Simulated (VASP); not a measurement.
# Dynamics of NiGe at finite temperature

Wanted: temperature, pressure and structure of NiGe along a short trajectory. The start is a cell from a database of measured crystal structures.

Method: PBE, spin-polarised from a ferromagnetic start; plane waves and PAW (Ge, Ni), in VASP 6.6.1.

### Step 1. The starting structure

It takes space group Pnma (No. 62, orthorhombic). The conventional cell has a = 5.381 Å, b = 3.428 Å, c = 5.811 Å, α = 90.00°, β = 90.00°, γ = 90.00°. Nearest to Ge lie 6 Ni at 2.33 to 2.49 Å. Nearest to Ni lie 6 Ge at 2.33 to 2.49 Å. Farther neighbours are not listed.

Coordinates:

```cif
data_structure
_symmetry_space_group_name_H-M 'Pnma'
_symmetry_Int_Tables_number 62
_cell_length_a 5.3810
_cell_length_b 3.4280
_cell_length_c 5.8110
_cell_angle_alpha 90.000
_cell_angle_beta 90.000
_cell_angle_gamma 90.000
_cell_volume 107.19
loop_
_atom_site_label
_atom_site_type_symbol
_atom_site_symmetry_multiplicity
_atom_site_Wyckoff_symbol
_atom_site_fract_x
_atom_site_fract_y
_atom_site_fract_z
_atom_site_occupancy
Ge1 Ge 4 c 0.31200 0.75000 0.91700 1
Ni1 Ni 4 c 0.49500 0.75000 0.31000 1
```

### Step 2. Relax the host

First cell and atoms are relaxed at a raised cutoff, so that later runs start from this functional's own cell.

File INCAR:

```
SYSTEM = NiGe
PREC = Accurate
ENCUT = 360
EDIFF = 1E-06
NELM = 120
ISMEAR = 0
SIGMA = 0.1
LREAL = .FALSE.
ALGO = Normal
GGA = PE
NBANDS = 43
ISPIN = 2
MAGMOM = 0 0 0 0 1 1 1 1
LASPH = .TRUE.
LMAXMIX = 4
LORBIT = 11
LWAVE = .FALSE.
LCHARG = .FALSE.
KPAR = 4
IBRION = 2
NSW = 40
ISIF = 3
EDIFFG = -0.02
POTIM = 0.4
```

File POSCAR:

```
NiGe
1.0
    5.3810000000      0.0000000000      0.0000000000
    0.0000000000      3.4280000000      0.0000000000
    0.0000000000      0.0000000000      5.8110000000
Ge Ni
4 4
Direct
    0.3120000000      0.7500000000      0.9170000000
    0.6880000000      0.2500000000      0.0830000000
    0.1880000000      0.2500000000      0.4170000000
    0.8120000000      0.7500000000      0.5830000000
    0.4950000000      0.7500000000      0.3100000000
    0.5050000000      0.2500000000      0.6900000000
    0.0050000000      0.2500000000      0.8100000000
    0.9950000000      0.7500000000      0.1900000000
```

File KPOINTS:

```
Automatic mesh
0
Gamma
4 6 4
0 0 0
```

The projector-augmented-wave data sets are Ge and Ni (PBE family, release 64).

Started as:

```
> mpirun -np 4 vasp_std
```

The runs that follow: molecular dynamics; molecular dynamics, bad settings.

Before running: what should come out for the stage 1?

Over the second half of the last stage the temperature averages 373 K, against a target of 500 K at its end. The stage lasts 418 fs, and over its second half the mean square displacements average 0.013 Å² for Ge and 0.015 Å² for Ni. In the last stage all atoms vibrate about fixed places. The run is short and the cell small, so averages carry sampling noise and a crystal can overheat past its melting point.

```
stage 1 (nose, 500 to 500 K) : mean temperature over the second half 373 K
```

Pair distances beyond half the cell's width count periodic images.

Run times and hardware (VASP, PBE, spin-polarised, NiGe), all on 4 MPI ranks of Intel Xeon Platinum 8259CL at 2.50GHz (Skylake/Cascade Lake), shared host:

| run | atoms | k-mesh | cutoff | wall time |
| --- | --- | --- | --- | --- |
| cell relaxation | 8 | 4×6×4 | 360 eV | 3.2 min |
| dynamics of 210 steps | 32 | 2×2×2 | 230 eV | 1.9 h |
| dynamics (stopped at its time limit) | 32 | 2×2×2 | 230 eV | 6.8 min |

[Lines on the potential files, build, host, timing and source positions are cut from VASP's logs without a mark.]

[Logs are printed without paths, hosts, clocks, repeated set-up lines and the standing remarks that a program may print on its own settings, such as how far it seeks lower states.]

[Hosts, paths, dates, database ids (printed as entryN), source tags and the programs' standing remarks are cut or masked in the printed files.]

[Runs that stopped without an error message from VASP are left out.]
